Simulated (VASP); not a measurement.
NbAgO$_{3}$ in VASP 6.6.1, single-point calculation

INCAR

```
GGA = PE
LASPH = .TRUE.
IBRION = -1
PREC = Accurate
ENCUT = 520
LREAL = .FALSE.
LCHARG = .FALSE.
LWAVE = .FALSE.
NSW = 0
EDIFF = 1E-7
ISIF = 2
NELECT = 41.98
SIGMA = 0.02
ISMEAR = -1
NBANDS = 29
NELM = 120
```

KPOINTS

```
KPOINTS created by Atomic Simulation Environment
0
Gamma
6 6 6
0 0 0
```

POSCAR

```
Nb Ag O
 1.0000000000000000
     3.9614601411568522    0.0000000000000000    0.0000000000000000
    -0.0000000000000000    3.9614601411568522   -0.0000000000000000
     0.0000000000000000   -0.0000000000000000    3.9614601411568522
 Nb  Ag  O
   1   1   3
Cartesian
  0.0000000000000000 -0.0000000000000000 -0.0000000000000000
  1.9807300705784261  1.9807300705784261  1.9807300705784261
  1.9807300705784261  0.0000000000000000  0.0000000000000000
 -0.0000000000000000  1.9807300705784261 -0.0000000000000000
  0.0000000000000000 -0.0000000000000000  1.9807300705784261
```

The recommended PBE PAW datasets give the neutral cell 42 valence electrons.

Command

```
mpirun -np 1 vasp_std
```

Question: How does this run end, and what does it give?

Answer: It converged. Results: pressure 3.7 GPa.

OSZICAR

```
N       E                     dE             d eps       ncg     rms          rms(c)
DAV:   1     0.392234221905E+03    0.39223E+03   -0.22567E+04  1160   0.143E+03
DAV:   2    -0.186924069546E+02   -0.41093E+03   -0.39541E+03  1419   0.452E+02
DAV:   3    -0.444557201606E+02   -0.25763E+02   -0.25386E+02  1422   0.112E+02
DAV:   4    -0.461152387888E+02   -0.16595E+01   -0.16567E+01  2055   0.256E+01
DAV:   5    -0.461260761674E+02   -0.10837E-01   -0.10834E-01  1399   0.192E+00    0.194E+01
DAV:   6    -0.375069786582E+02    0.86191E+01   -0.35508E+01  1685   0.467E+01    0.802E+00
DAV:   7    -0.371689473676E+02    0.33803E+00   -0.32566E+00  1676   0.143E+01    0.439E+00
DAV:   8    -0.371495552183E+02    0.19392E-01   -0.51750E-01  1829   0.661E+00    0.131E+00
DAV:   9    -0.371292722896E+02    0.20283E-01   -0.59204E-02  1658   0.213E+00    0.572E-01
DAV:  10    -0.371273058451E+02    0.19664E-02   -0.19328E-02  1658   0.112E+00    0.107E-01
DAV:  11    -0.371272137959E+02    0.92049E-04   -0.12370E-03  1553   0.287E-01    0.498E-02
DAV:  12    -0.371272089873E+02    0.48086E-05   -0.31000E-04  1682   0.164E-01    0.309E-02
DAV:  13    -0.371272169331E+02   -0.79459E-05   -0.33421E-05  1570   0.509E-02    0.541E-03
DAV:  14    -0.371272171076E+02   -0.17442E-06   -0.20018E-06  1892   0.123E-02    0.259E-03
DAV:  15    -0.371272169225E+02    0.18504E-06   -0.33461E-07  1229   0.413E-03    0.921E-04
DAV:  16    -0.371272169477E+02   -0.25137E-07   -0.28961E-08   800   0.144E-03
   1 F= -.37127217E+02 E0= -.37126920E+02  d E =-.594440E-03
```

The cell is charged and sits in a uniform background.

On sound settings PBE gives a gap of 1.43 eV on its mesh and a pressure of 4.3 GPa for the intended cell.

The VASP run behind this (5 atoms in its input) took 42 s on one MPI rank of Intel Xeon Platinum 8488C. The host was shared, so the time is rough.
